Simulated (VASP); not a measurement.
# CaPb3 (Pm-3m) in VASP: single point with r2SCAN

Aim: the single point of CaPb3 with r2SCAN.

All numbers are computed with VASP 6.6.1; they aren't measurements. Logs are shortened: lines on timing, memory, paths and dates and some standing lists are left out, and cuts for length are marked.

### Step 1. The cell of the first run

It takes space group Pm-3m (No. 221, cubic). The conventional cell has a = 4.891 Å, b = 4.891 Å, c = 4.891 Å, α = 90.00°, β = 90.00°, γ = 90.00°. Ca (site symmetry m-3m) has 12 Pb at 3.46 Å within 4.5 Å. Within 4.5 Å of Pb (site symmetry 4/mmm) lie 4 Ca at 3.46 Å and 8 Pb at 3.46 Å.

### Step 2. Single point, r2SCAN

File POSCAR:

```
CaPb3
1.0
    4.8910000000      0.0000000000      0.0000000000
    0.0000000000      4.8910000000      0.0000000000
    0.0000000000      0.0000000000      4.8910000000
Ca Pb
1 3
Direct
    0.0000000000      0.0000000000      0.0000000000
    0.0000000000      0.5000000000      0.5000000000
    0.5000000000      0.0000000000      0.5000000000
    0.5000000000      0.5000000000      0.0000000000
```

File INCAR.step1:

```
PREC     = Accurate       # precision mode
ENCUT    = 520            # plane-wave cutoff, eV
ISMEAR   = -1             # smearing method
SIGMA    = 0.15           # smearing width, eV
LREAL    = False          # projectors in reciprocal space
LASPH    = True           # aspherical terms in the spheres
NELM     = 80             # most SCF steps
NBANDS   = 34             # bands
GGA      = PE             # functional
ALGO     = Normal         # electronic algorithm
EDIFF    = 1E-4           # SCF threshold, eV
LWAVE    = True           # write WAVECAR
LCHARG   = False          # write CHGCAR
```

File INCAR.step2:

```
PREC     = Accurate       # precision mode
ENCUT    = 520            # plane-wave cutoff, eV
EDIFF    = 1E-7           # SCF threshold, eV
ISMEAR   = -1             # smearing method
SIGMA    = 0.15           # smearing width, eV
LREAL    = False          # projectors in reciprocal space
LASPH    = True           # aspherical terms in the spheres
NELM     = 80             # most SCF steps
ALGO     = Normal         # electronic algorithm
ISIF     = 2              # what is computed and relaxed
LWAVE    = False          # write WAVECAR
LCHARG   = False          # write CHGCAR
METAGGA  = R2SCAN         # meta-GGA
LMIXTAU  = True         
NBANDS   = 34             # bands
ISTART   = 1
```

File KPOINTS:

```
regular mesh
0
Gamma
  5 5 5
```

Potentials or basis: VASP PAW PBE potentials, release 64 (Ca_sv, Pb_d).

Run with:

```sh
> cat potpaw_PBE.64/Ca_sv/POTCAR potpaw_PBE.64/Pb_d/POTCAR > POTCAR
> cp INCAR.step1 INCAR
> mpirun -np 1 vasp_std > vasp.out
> cp INCAR.step2 INCAR
> mpirun -np 1 vasp_std > vasp.out
```

OUTCAR:

```text
PREC = Accurate
   ENCUT = 520
   EDIFF = 1E-7
   ISMEAR = -1
   LREAL = False
   LASPH = True
   NELM = 80
   ISIF = 2
   METAGGA = R2SCAN
   ISTART = 1

 ion  position               nearest neighbor table
   1  0.000  0.000  0.000-   2 3.46   3 3.46   4 3.46   2 3.46   3 3.46   2 3.46   4 3.46   2 3.46
                             3 3.46   4 3.46   3 3.46   4 3.46
   2  0.000  0.500  0.500-   1 3.46   3 3.46   4 3.46   1 3.46   4 3.46   1 3.46   3 3.46   1 3.46
                             3 3.46   4 3.46   4 3.46   3 3.46
   3  0.500  0.000  0.500-   1 3.46   2 3.46   4 3.46   1 3.46   4 3.46   2 3.46   4 3.46   4 3.46
                             1 3.46   2 3.46   1 3.46   2 3.46
   4  0.500  0.500  0.000-   1 3.46   2 3.46   3 3.46   2 3.46   3 3.46   1 3.46   3 3.46   3 3.46
                             1 3.46   2 3.46   2 3.46   1 3.46

  LATTYP: Found a simple cubic cell.
 ALAT       =     4.8910000000

  Lattice vectors:

 A1 = (   4.8910000000,   0.0000000000,   0.0000000000)
 A2 = (   0.0000000000,   4.8910000000,   0.0000000000)
 A3 = (   0.0000000000,   0.0000000000,   4.8910000000)

Analysis of symmetry for initial positions (statically):
=====================================================================
 Subroutine PRICEL returns:
 Original cell was already a primitive cell.

 Routine SETGRP: Setting up the symmetry group for a
 simple cubic supercell.

 Subroutine GETGRP returns: Found 48 space group operations
 (whereof 48 operations were pure point group operations)
 out of a pool of 48 trial point group operations.

The static configuration has the point symmetry O_h .

Analysis of symmetry for dynamics (positions and initial velocities):
=====================================================================
 Subroutine PRICEL returns:
 Original cell was already a primitive cell.

 Routine SETGRP: Setting up the symmetry group for a
 simple cubic supercell.

 Subroutine GETGRP returns: Found 48 space group operations
 (whereof 48 operations were pure point group operations)
 out of a pool of 48 trial point group operations.

The dynamic configuration has the point symmetry O_h .

 Subroutine INISYM returns: Found 48 space group operations
 (whereof 48 operations are pure point group operations),
 and found     1 'primitive' translations

----------------------------------------------------------------------------------------

                                     Primitive cell

  volume of cell :     117.0019

  direct lattice vectors                    reciprocal lattice vectors
     4.891000000  0.000000000  0.000000000     0.204457166  0.000000000  0.000000000
     0.000000000  4.891000000  0.000000000     0.000000000  0.204457166  0.000000000
     0.000000000  0.000000000  4.891000000     0.000000000  0.000000000  0.204457166

  length of vectors
     4.891000000  4.891000000  4.891000000     0.204457166  0.204457166  0.204457166

  position of ions in fractional coordinates (direct lattice)
     0.000000000  0.000000000  0.000000000
     0.000000000  0.500000000  0.500000000
     0.500000000  0.000000000  0.500000000
     0.500000000  0.500000000  0.000000000

  ion indices of the primitive-cell ions
   primitive index   ion index
                 1           1
                 2           2
                 3           3
                 4           4

----------------------------------------------------------------------------------------

 KPOINTS: regular mesh

Automatic generation of k-mesh.
 Grid dimensions read from file:
 generate k-points for:    5    5    5

 Generating k-lattice:

  Cartesian coordinates                     Fractional coordinates (reciprocal lattice)
     0.040891433  0.000000000  0.000000000     0.200000000  0.000000000  0.000000000
     0.000000000  0.040891433  0.000000000     0.000000000  0.200000000  0.000000000
     0.000000000  0.000000000  0.040891433     0.000000000  0.000000000  0.200000000

  Length of vectors
     0.040891433  0.040891433  0.040891433

  Shift w.r.t. Gamma in fractional coordinates (k-lattice)
     0.000000000  0.000000000  0.000000000

 Subroutine IBZKPT returns following result:
 ===========================================

 Found     10 irreducible k-points:

 Following reciprocal coordinates:
            Coordinates               Weight
  0.000000  0.000000  0.000000      1.000000
  0.200000  0.000000  0.000000      6.000000
  0.400000  0.000000  0.000000      6.000000
  0.200000  0.200000  0.000000     12.000000
  0.400000  0.200000  0.000000     24.000000
  0.400000  0.400000  0.000000     12.000000
  0.200000  0.200000  0.200000      8.000000
  0.400000  0.200000  0.200000     24.000000
  0.400000  0.400000  0.200000     24.000000
  0.400000  0.400000  0.400000      8.000000
   k-points           NKPTS =     10   k-points in BZ     NKDIM =     10   number of bands    NBANDS=     34
   number of dos      NEDOS =    301   number of ions     NIONS =      4
   total plane-waves  NPLWV =  46656
   dimension x,y,z NGX =    36 NGY =   36 NGZ =   36
   dimension x,y,z NGXF=    72 NGYF=   72 NGZF=   72
   ions per type =               1   3
   NGX,Y,Z   is equivalent  to a cutoff of  12.24, 12.24, 12.24 a.u.
   NGXF,Y,Z  is equivalent  to a cutoff of  24.47, 24.47, 24.47 a.u.
 SYSTEM =  unknown system
   PREC   = accura    normal or accurate (medium, high low for compatibility)
   ISTART =      1    job   : 0-new  1-cont  2-samecut
   ICHARG =      0    charge: 1-file 2-atom 10-const
   ISPIN  =      1    spin polarized calculation?
   LNONCOLLINEAR =      F non collinear calculations
   LSORBIT =      F    spin-orbit coupling
   LASPH  =      T    aspherical Exc in radial PAW
   ENCUT  =  520.0 eV  38.22 Ry    6.18 a.u.   9.09  9.09  9.09*2*pi/ulx,y,z
   NELM   =     80;   NELMIN=  2; NELMDL=  0     # of ELM steps
   EDIFF  = 0.1E-06   stopping-criterion for ELM
   LREAL  =      F    real-space projection
   EDIFFG = 0.1E-05   stopping-criterion for IOM
   NSW    =      0    number of steps for IOM
   IBRION =     -1    ionic relax: 0-MD 1-quasi-New 2-CG
   NFREE  =      0    steps in history (QN), initial steepest desc. (CG)
   ISIF   =      2    stress and relaxation
   ISYM   =      2    0-nonsym 1-usesym 2-fastsym
   POTIM  = 0.5000    time-step for ionic-motion
   TEBEG  =    0.0;   TEEND  =   0.0 temperature during run
   PSTRESS=    0.0 pullay stress
   NELECT =      52.0000    total number of electrons
   NUPDOWN=      -1.0000    fix difference up-down
   EMIN   =  10.00;   EMAX   =-10.00  energy-range for DOS
   EFERMI =   0.00;   METHOD = LEGACY
   ISMEAR =    -1;   SIGMA  =   0.15  broadening in eV -4-tet -1-fermi 0-gaus
   EFERMI_NEDOS =   21; number of points for ismear=-14 and -15
   IALGO  =     38    algorithm
   IMIX   =      4    mixing-type and parameters
     AMIX     =   0.40;   BMIX     =  1.00
     AMIX_MAG =   1.60;   BMIX_MAG =  1.00
  volume/ion in A,a.u.               =      29.25       197.39
  Fermi-wavevector in a.u.,A,eV,Ry     =   1.249333  2.360897 21.236428  1.560833
  Thomas-Fermi vector in A             =   2.383379
   LORBIT       =      0    0 simple, 1 ext, 2 COOP (PROOUT), +10 PAW based schemes
   METAGGA = R2SCAN    functional components
   LHFCALC =     F    Hartree Fock is set to
   AEXX    =    0.0000 exact exchange contribution
   IVDW    =     0    specifies the selected vdW correction
   LEPSILON=     F    determine dielectric tensor
   LRPA    =     F    only Hartree local field effects (RPA)
 non-spin polarized calculation
  energy-cutoff  :      520.00
  volume of cell :      117.00
 maximum number of plane-waves:      3174
   NGX = 19   NGY = 19   NGZ = 19

 number of electron      52.0000006 magnetization

 Free energy of the ion-electron system (eV)
  ---------------------------------------------------
  ext. energy  EPLUGINS =         0.00000000
  ---------------------------------------------------
  free energy    TOTEN  =      -177.40363056 eV

  energy without entropy =     -177.19268900  energy(sigma->0) =     -177.29815978

 E-fermi :   6.5691     XC(G=0): -10.7232

 val. band max:        6.5523209495   @ k =   0.4000   0.2000   0.2000
 cond. band min:       6.5936271044   @ k =   0.4000   0.2000   0.0000
 fundamental gap:      0.0413061550
 Fermi energy:         6.5690763752

 k-point     1 :       0.0000    0.0000    0.0000
  band No.  band energies     occupation
      1     -36.7946      2.00000
      2     -16.9433      2.00000
      3     -16.9433      2.00000
      4     -16.9433      2.00000
      5     -11.1272      2.00000
      6     -11.1272      2.00000
[... 26 lines left out ...]
     33       9.5547      0.00000
     34       9.5547      0.00000

 k-point     2 :       0.2000    0.0000    0.0000
  band No.  band energies     occupation
      1     -36.7945      2.00000
      2     -16.9480      2.00000
      3     -16.9439      2.00000
      4     -16.9439      2.00000
      5     -11.1203      2.00000
      6     -11.0851      2.00000
[... 26 lines left out ...]
     33      10.5479      0.00000
     34      10.5479      0.00000

 k-point     3 :       0.4000    0.0000    0.0000
  band No.  band energies     occupation
      1     -36.7944      2.00000
      2     -16.9556      2.00000
      3     -16.9448      2.00000
      4     -16.9448      2.00000
      5     -11.1083      2.00000
      6     -11.0160      2.00000
[... 26 lines left out ...]
     33      10.0290      0.00000
     34      11.8788      0.00000

 k-point     4 :       0.2000    0.2000    0.0000
  band No.  band energies     occupation
      1     -36.7944      2.00000
      2     -16.9490      2.00000
      3     -16.9469      2.00000
      4     -16.9444      2.00000
      5     -11.0900      2.00000
      6     -11.0742      2.00000
[... 26 lines left out ...]
     33      10.4012      0.00000
     34      10.9334      0.00000

 k-point     5 :       0.4000    0.2000    0.0000
  band No.  band energies     occupation
      1     -36.7943      2.00000
      2     -16.9547      2.00000
      3     -16.9479      2.00000
      4     -16.9453      2.00000
      5     -11.0712      2.00000
      6     -11.0170      2.00000
[... 26 lines left out ...]
     33      10.5042      0.00000
     34      11.0383      0.00000

 k-point     6 :       0.4000    0.4000    0.0000
  band No.  band energies     occupation
      1     -36.7942      2.00000
      2     -16.9535      2.00000
      3     -16.9527      2.00000
      4     -16.9461      2.00000
      5     -11.0109      2.00000
      6     -10.9915      2.00000
[... 26 lines left out ...]
     33      11.0774      0.00000
     34      11.6907      0.00000

 k-point     7 :       0.2000    0.2000    0.2000
  band No.  band energies     occupation
      1     -36.7944      2.00000
      2     -16.9500      2.00000
      3     -16.9469      2.00000
      4     -16.9469      2.00000
      5     -11.0860      2.00000
      6     -11.0482      2.00000
[... 26 lines left out ...]
     33      10.8720      0.00000
     34      10.8720      0.00000

 k-point     8 :       0.4000    0.2000    0.2000
  band No.  band energies     occupation
      1     -36.7942      2.00000
      2     -16.9538      2.00000
      3     -16.9488      2.00000
      4     -16.9468      2.00000
      5     -11.0594      2.00000
      6     -11.0082      2.00000
[... 26 lines left out ...]
     33      10.4313      0.00000
     34      11.4603      0.00000

 k-point     9 :       0.4000    0.4000    0.2000
  band No.  band energies     occupation
      1     -36.7941      2.00000
      2     -16.9526      2.00000
      3     -16.9517      2.00000
      4     -16.9476      2.00000
      5     -11.0259      2.00000
      6     -10.9950      2.00000
[... 26 lines left out ...]
     33      10.6997      0.00000
     34      11.6735      0.00000

 k-point    10 :       0.4000    0.4000    0.4000
  band No.  band energies     occupation
      1     -36.7940      2.00000
      2     -16.9512      2.00000
      3     -16.9500      2.00000
      4     -16.9500      2.00000
      5     -11.0324      2.00000
      6     -11.0041      2.00000
[... 26 lines left out ...]
     33      11.8350      0.00000
     34      11.8350      0.00000

------------------------ aborting loop because EDIFF is reached ----------------------------------------

  FORCE on cell =-STRESS in cart. coord.  units (eV):
  Direction    XX          YY          ZZ          XY          YZ          ZX
  --------------------------------------------------------------------------------------
  -------------------------------------------------------------------------------------
  Total        0.7363440      0.7363440      0.7363440      0.0000000      0.0000000     -0.0000000
  in kB       10.0831992     10.0831992     10.0831992      0.0000000      0.0000000     -0.0000000
  external PRESSURE =      10.0831992 kB  Pullay stress =       0.0000000 kB

 VOLUME and BASIS-vectors are now :
 -----------------------------------------------------------------------------
  energy-cutoff  :      520.00
  volume of cell :      117.00
      direct lattice vectors                 reciprocal lattice vectors
     4.891000000  0.000000000  0.000000000     0.204457166  0.000000000  0.000000000
     0.000000000  4.891000000  0.000000000     0.000000000  0.204457166  0.000000000
     0.000000000  0.000000000  4.891000000     0.000000000  0.000000000  0.204457166

 POSITION                                       TOTAL-FORCE (eV/Angst)
 -----------------------------------------------------------------------------------
      0.00000      0.00000      0.00000         0.000000      0.000000      0.000000
      0.00000      2.44550      2.44550         0.000000      0.000000      0.000000
      2.44550      0.00000      2.44550         0.000000      0.000000      0.000000
      2.44550      2.44550      0.00000         0.000000      0.000000      0.000000
 -----------------------------------------------------------------------------------
    total drift:                                0.000000      0.000000      0.000000

  FREE ENERGIE OF THE ION-ELECTRON SYSTEM (eV)
  ---------------------------------------------------
  free  energy   TOTEN  =      -177.4036305568 eV

  energy  without entropy=     -177.1926890037  energy(sigma->0) =     -177.29815978
```

Run time: 2.3 min. Hardware: 1 thread of Intel Xeon Platinum 8488C (Sapphire Rapids), shared host; peak memory 0.23 GiB.

Results:

```yaml
Free_energy: -177.4036 eV
Pressure: 1.0 GPa
Band_gap_on_the_k_mesh: zero (bands 26 and 27 overlap by 2.36 eV)
```

Levels at points of the mesh, in eV from the Fermi level:
```
           k point  band 22  band 23  band 24  band 25  band 26  band 27  band 28  band 29  band 30  band 31
(0.00, 0.00, 0.00)    -6.89    -2.78    -2.78    -2.78     2.22     2.22     2.22     2.36     2.85     2.85
```

Caveat: the PAW data sets were made with another functional, which shifts forces and pressure a little; spin-orbit coupling is left out, which moves the levels of the heavy elements.
